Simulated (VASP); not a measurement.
# Be3Rh (I4/mmm) in VASP: notebook, part 2 of 2

VASP 6.6.1. Earlier steps stand in the parts before.

## Step 3: Single point, LDA

This run uses another cell than the first one, of 9.12 Å³/atom.

File INCAR:

```
SYSTEM = Be3Rh
PREC = Accurate
ENCUT = 520
EDIFF = 1E-7
ISMEAR = 1
SIGMA = 0.1
LREAL = .False.
LASPH = .True.
NELM = 100
ALGO = Normal
ISIF = 2
LWAVE = .False.
LCHARG = .False.
NBANDS = 18
```

File KPOINTS:

```
Automatic mesh
0
Gamma
  11 11 11
  0 0 0
```

File POSCAR:

```
Be3Rh
1.0
   -1.5972437000      1.5972437000      3.5733874038
    1.5972437000     -1.5972437000      3.5733874038
    1.5972437000      1.5972437000     -3.5733874038
Be Rh
3 1
Direct
    0.7500000000      0.2500000000      0.5000000000
    0.2500000000      0.7500000000      0.5000000000
    0.5000000000      0.5000000000      0.0000000000
    0.0000000000      0.0000000000      0.0000000000
```

Potentials or basis: VASP PAW LDA potentials, release 64 (Be, Rh_pv).

Command:

```sh
> cat potpaw_LDA.64/Be/POTCAR potpaw_LDA.64/Rh_pv/POTCAR > POTCAR
> mpirun -np 1 vasp_std > vasp.out
```

OUTCAR:

```text
SYSTEM = Be3Rh
   PREC = Accurate
   ENCUT = 520
   EDIFF = 1E-7
   ISMEAR = 1
   LREAL = .False.
   LASPH = .True.
   NELM = 100
   ISIF = 2

 ion  position               nearest neighbor table
   1  0.750  0.250  0.500-   2 2.26   2 2.26   2 2.26   2 2.26   4 2.40   4 2.40   4 2.40   4 2.40

   2  0.250  0.750  0.500-   1 2.26   1 2.26   1 2.26   1 2.26   4 2.40   4 2.40   4 2.40   4 2.40

   3  0.500  0.500  0.000-   4 2.26   4 2.26   4 2.26   4 2.26
   4  0.000  0.000  0.000-   3 2.26   3 2.26   3 2.26   3 2.26   2 2.40   1 2.40   2 2.40   2 2.40
                             1 2.40   1 2.40   2 2.40   1 2.40

  LATTYP: Found a body centered tetragonal cell.
 ALAT       =     3.1944874000
 C/A-ratio  =     2.2372211603

  Lattice vectors:

 A1 = (  -1.5972437000,   1.5972437000,   3.5733874038)
 A2 = (   1.5972437000,  -1.5972437000,   3.5733874038)
 A3 = (   1.5972437000,   1.5972437000,  -3.5733874038)

Analysis of symmetry for initial positions (statically):
=====================================================================
 Subroutine PRICEL returns:
 Original cell was already a primitive cell.

 Routine SETGRP: Setting up the symmetry group for a
 body centered tetragonal supercell.

 Subroutine GETGRP returns: Found 16 space group operations
 (whereof 16 operations were pure point group operations)
 out of a pool of 16 trial point group operations.

The static configuration has the point symmetry D_4h.

Analysis of symmetry for dynamics (positions and initial velocities):
=====================================================================
 Subroutine PRICEL returns:
 Original cell was already a primitive cell.

 Routine SETGRP: Setting up the symmetry group for a
 body centered tetragonal supercell.

 Subroutine GETGRP returns: Found 16 space group operations
 (whereof 16 operations were pure point group operations)
 out of a pool of 16 trial point group operations.

The dynamic configuration has the point symmetry D_4h.

 Subroutine INISYM returns: Found 16 space group operations
 (whereof 16 operations are pure point group operations),
 and found     1 'primitive' translations

----------------------------------------------------------------------------------------

                                     Primitive cell

  volume of cell :      36.4655

  direct lattice vectors                    reciprocal lattice vectors
    -1.597243700  1.597243700  3.573387404     0.000000000  0.313039269  0.139923256
     1.597243700 -1.597243700  3.573387404     0.313039269  0.000000000  0.139923256
     1.597243700  1.597243700 -3.573387404     0.313039269  0.313039269  0.000000000

  length of vectors
     4.227466429  4.227466429  4.227466429     0.342887885  0.342887885  0.442704380

  position of ions in fractional coordinates (direct lattice)
     0.750000000  0.250000000  0.500000000
     0.250000000  0.750000000  0.500000000
     0.500000000  0.500000000  0.000000000
     0.000000000  0.000000000  0.000000000

  ion indices of the primitive-cell ions
   primitive index   ion index
                 1           1
                 2           2
                 3           3
[... 25 lines left out ...]

 Found    126 irreducible k-points:

 Following reciprocal coordinates:
            Coordinates               Weight
  0.000000  0.000000  0.000000      1.000000
  0.090909 -0.000000  0.000000      8.000000
  0.181818 -0.000000  0.000000      8.000000
  0.272727 -0.000000  0.000000      8.000000
  0.363636 -0.000000  0.000000      8.000000
  0.454545 -0.000000  0.000000      8.000000
[... 16 lines left out ...]
 -0.272727  0.181818 -0.000000     16.000000
 -0.181818  0.181818  0.000000      4.000000
 [... further k-points ...]
   k-points           NKPTS =    126   k-points in BZ     NKDIM =    126   number of bands    NBANDS=     18
   number of dos      NEDOS =    301   number of ions     NIONS =      4
   total plane-waves  NPLWV =  32768
   dimension x,y,z NGX =    32 NGY =   32 NGZ =   32
   dimension x,y,z NGXF=    64 NGYF=   64 NGZF=   64
   ions per type =               3   1
   NGX,Y,Z   is equivalent  to a cutoff of  12.58, 12.58, 12.58 a.u.
   NGXF,Y,Z  is equivalent  to a cutoff of  25.17, 25.17, 25.17 a.u.
 SYSTEM =  Be3Rh
   PREC   = accura    normal or accurate (medium, high low for compatibility)
   ISTART =      0    job   : 0-new  1-cont  2-samecut
   ICHARG =      2    charge: 1-file 2-atom 10-const
   ISPIN  =      1    spin polarized calculation?
   LNONCOLLINEAR =      F non collinear calculations
   LSORBIT =      F    spin-orbit coupling
   LASPH  =      T    aspherical Exc in radial PAW
   ENCUT  =  520.0 eV  38.22 Ry    6.18 a.u.   7.86  7.86  7.86*2*pi/ulx,y,z
   NELM   =    100;   NELMIN=  2; NELMDL= -5     # of ELM steps
   EDIFF  = 0.1E-06   stopping-criterion for ELM
   LREAL  =      F    real-space projection
   EDIFFG = 0.1E-05   stopping-criterion for IOM
   NSW    =      0    number of steps for IOM
   IBRION =     -1    ionic relax: 0-MD 1-quasi-New 2-CG
   NFREE  =      0    steps in history (QN), initial steepest desc. (CG)
   ISIF   =      2    stress and relaxation
   ISYM   =      2    0-nonsym 1-usesym 2-fastsym
   POTIM  = 0.5000    time-step for ionic-motion
   TEBEG  =    0.0;   TEEND  =   0.0 temperature during run
   PSTRESS=    0.0 pullay stress
   NELECT =      21.0000    total number of electrons
   NUPDOWN=      -1.0000    fix difference up-down
   EMIN   =  10.00;   EMAX   =-10.00  energy-range for DOS
   EFERMI =   0.00;   METHOD = LEGACY
   ISMEAR =     1;   SIGMA  =   0.10  broadening in eV -4-tet -1-fermi 0-gaus
   EFERMI_NEDOS =   21; number of points for ismear=-14 and -15
   IALGO  =     38    algorithm
   IMIX   =      4    mixing-type and parameters
     AMIX     =   0.40;   BMIX     =  1.00
     AMIX_MAG =   1.60;   BMIX_MAG =  1.00
  volume/ion in A,a.u.               =       9.12        61.52
  Fermi-wavevector in a.u.,A,eV,Ry     =   1.362031  2.573866 25.240568  1.855129
  Thomas-Fermi vector in A             =   2.488556
   LORBIT       =      0    0 simple, 1 ext, 2 COOP (PROOUT), +10 PAW based schemes
   GGA     = CA    functional components
   LHFCALC =     F    Hartree Fock is set to
   AEXX    =    0.0000 exact exchange contribution
   IVDW    =     0    specifies the selected vdW correction
   LEPSILON=     F    determine dielectric tensor
   LRPA    =     F    only Hartree local field effects (RPA)
 non-spin polarized calculation
 Methfessel and Paxton  Order N= 1 SIGMA  =   0.10
  energy-cutoff  :      520.00
  volume of cell :       36.47
 maximum number of plane-waves:       997
   NGX = 15   NGY = 15   NGZ = 15

 number of electron      21.0000002 magnetization

 Free energy of the ion-electron system (eV)
  ---------------------------------------------------
  ext. energy  EPLUGINS =         0.00000000
  ---------------------------------------------------
  free energy    TOTEN  =       -23.01614300 eV

  energy without entropy =      -23.01466673  energy(sigma->0) =      -23.01565091

 E-fermi :   8.5309     XC(G=0): -12.0674

 val. band max:        8.5205490949   @ k =  -0.4545   0.1818  -0.0000
 cond. band min:       8.5384216358   @ k =  -0.3636  -0.4545   0.2727
 fundamental gap:      0.0178725410
 Fermi energy:         8.5308700065

 k-point     1 :       0.0000    0.0000    0.0000
  band No.  band energies     occupation
      1     -37.8283      2.00000
      2     -37.8057      2.00000
      3     -37.8057      2.00000
      4      -1.3446      2.00000
      5       3.9856      2.00000
      6       4.3570      2.00000
[... 481 lines left out ...]
      5       4.0698      2.00000
      6       4.2723      2.00000
[... 10 lines left out ...]
     17      18.8464      0.00000
     18      19.1455      0.00000

 [... further k-points ...]

------------------------ aborting loop because EDIFF is reached ----------------------------------------

  FORCE on cell =-STRESS in cart. coord.  units (eV):
  Direction    XX          YY          ZZ          XY          YZ          ZX
  --------------------------------------------------------------------------------------
  -------------------------------------------------------------------------------------
  Total        0.1814672      0.1814672      0.1916002      0.0000000      0.0000000      0.0000000
  in kB        7.9730828      7.9730828      8.4182956      0.0000000      0.0000000      0.0000000
  external PRESSURE =       8.1214871 kB  Pullay stress =       0.0000000 kB

 VOLUME and BASIS-vectors are now :
 -----------------------------------------------------------------------------
  energy-cutoff  :      520.00
  volume of cell :       36.47
      direct lattice vectors                 reciprocal lattice vectors
    -1.597243700  1.597243700  3.573387404     0.000000000  0.313039269  0.139923256
     1.597243700 -1.597243700  3.573387404     0.313039269  0.000000000  0.139923256
     1.597243700  1.597243700 -3.573387404     0.313039269  0.313039269  0.000000000

 POSITION                                       TOTAL-FORCE (eV/Angst)
 -----------------------------------------------------------------------------------
      0.00000      1.59724      1.78669        -0.000000      0.000000      0.000000
      1.59724      0.00000      1.78669         0.000000     -0.000000     -0.000000
      0.00000      0.00000      3.57339        -0.000000      0.000000     -0.000000
      0.00000      0.00000      0.00000        -0.000000      0.000000     -0.000000
 -----------------------------------------------------------------------------------
    total drift:                                0.000000     -0.000000     -0.000000

  FREE ENERGIE OF THE ION-ELECTRON SYSTEM (eV)
  ---------------------------------------------------
  free  energy   TOTEN  =       -23.0161430023 eV

  energy  without entropy=      -23.0146667328  energy(sigma->0) =      -23.01565091
```

Wall time 35 s (1 thread of AMD EPYC 9R45 (Zen 5), shared host); peak memory 0.18 GiB.

Results:

- Free energy: -23.0161 eV
- Pressure: 0.8 GPa
- Band gap on the k mesh: zero (an odd number of electrons rules out a gap without spin polarisation)

## Step 4: Single point, r2SCAN+rVV10

This run uses another cell than the first one, of 9.43 Å³/atom.

File POSCAR:

```
Be3Rh
1.0
   -1.6137543846      1.6137543846      3.6228568628
    1.6137543846     -1.6137543846      3.6228568628
    1.6137543846      1.6137543846     -3.6228568628
Be Rh
3 1
Direct
    0.7500000000      0.2500000000      0.5000000000
    0.2500000000      0.7500000000      0.5000000000
    0.5000000000      0.5000000000      0.0000000000
    0.0000000000      0.0000000000      0.0000000000
```

File INCAR.step1:

```
SYSTEM = Be3Rh
PREC = Accurate ; ENCUT = 520
ISMEAR = 1 ; SIGMA = 0.1
LREAL = .FALSE. ; LASPH = .TRUE.
NELM = 80 ; NBANDS = 18
GGA = PE ; ALGO = Normal
EDIFF = 1E-4 ; LWAVE = .TRUE.
LCHARG = .FALSE.
```

File INCAR.step2:

```
SYSTEM = Be3Rh
PREC = Accurate ; ENCUT = 520
EDIFF = 1E-7 ; ISMEAR = 1
SIGMA = 0.1 ; LREAL = .FALSE.
LASPH = .TRUE. ; NELM = 80
ALGO = Normal ; ISIF = 2
LWAVE = .FALSE. ; LCHARG = .TRUE.
METAGGA = R2SCAN ; LMIXTAU = .TRUE.
LUSE_VDW = .TRUE. ; IVDW_NL = 2
BPARAM = 11.95 ; CPARAM = 0.0093
LELF = .TRUE. ; LVHAR = .TRUE.
NBANDS = 18 ; ISTART = 1
```

File KPOINTS:

```
Automatic mesh
0
G
  11 11 11
  0 0 0
```

Potentials or basis: VASP PAW PBE potentials, release 64 (Be, Rh_pv).

Command:

```sh
> cat potpaw_PBE.64/Be/POTCAR potpaw_PBE.64/Rh_pv/POTCAR > POTCAR
> cp INCAR.step1 INCAR
> mpirun -np 1 vasp_std > vasp.out
> cp INCAR.step2 INCAR
> mpirun -np 1 vasp_std > vasp.out
```

Wall time 3.6 min (1 thread of AMD EPYC 9R45 (Zen 5), shared host); peak memory 0.35 GiB.

Results (log left out):

| Item | Value |
| --- | --- |
| Free energy | -38.6223 eV |
| Pressure | 0.6 GPa |
| Band gap on the k mesh | zero (an odd number of electrons rules out a gap without spin polarisation) |

Levels at points of the mesh, in eV from the Fermi level:
```
           k point  band 7  band 8  band 9  band 10  band 11  band 12  band 13  band 14
(0.00, 0.00, 0.00)   -3.46   -3.46   -2.08    -1.95     4.36     4.36     5.35     5.35
```

Caveat: the PAW data sets were made with another functional, which shifts forces and pressure a little.

## Step 5: The runs side by side

```tsv
task	level	potentials or basis	cell	cutoff (eV)	gap on the mesh (eV)	pressure (GPa)
relaxation of cell and atoms	r2SCAN	VASP PAW PBE potentials, release 64 (Be, Rh_pv)	relaxed from a = 4.296 Å, angles 135.8, 135.8, 64.3°, 4 atoms	600	none	0.0
single point	LDA	VASP PAW LDA potentials, release 64 (Be, Rh_pv)	a = 4.227 Å, angles 135.6, 135.6, 64.6°, 4 atoms	520	none	0.8
single point	r2SCAN+rVV10	VASP PAW PBE potentials, release 64 (Be, Rh_pv)	a = 4.282 Å, angles 135.7, 135.7, 64.4°, 4 atoms	520	none	0.6
```

Alike in all rows: no spin polarisation; k mesh 11 × 11 × 11; smearing methfessel-paxton 0.1 eV.

Caveats: the PAW data sets were made with another functional, which shifts forces and pressure a little (at least some runs).

Absolute energies hang on the potentials; compare differences alone.
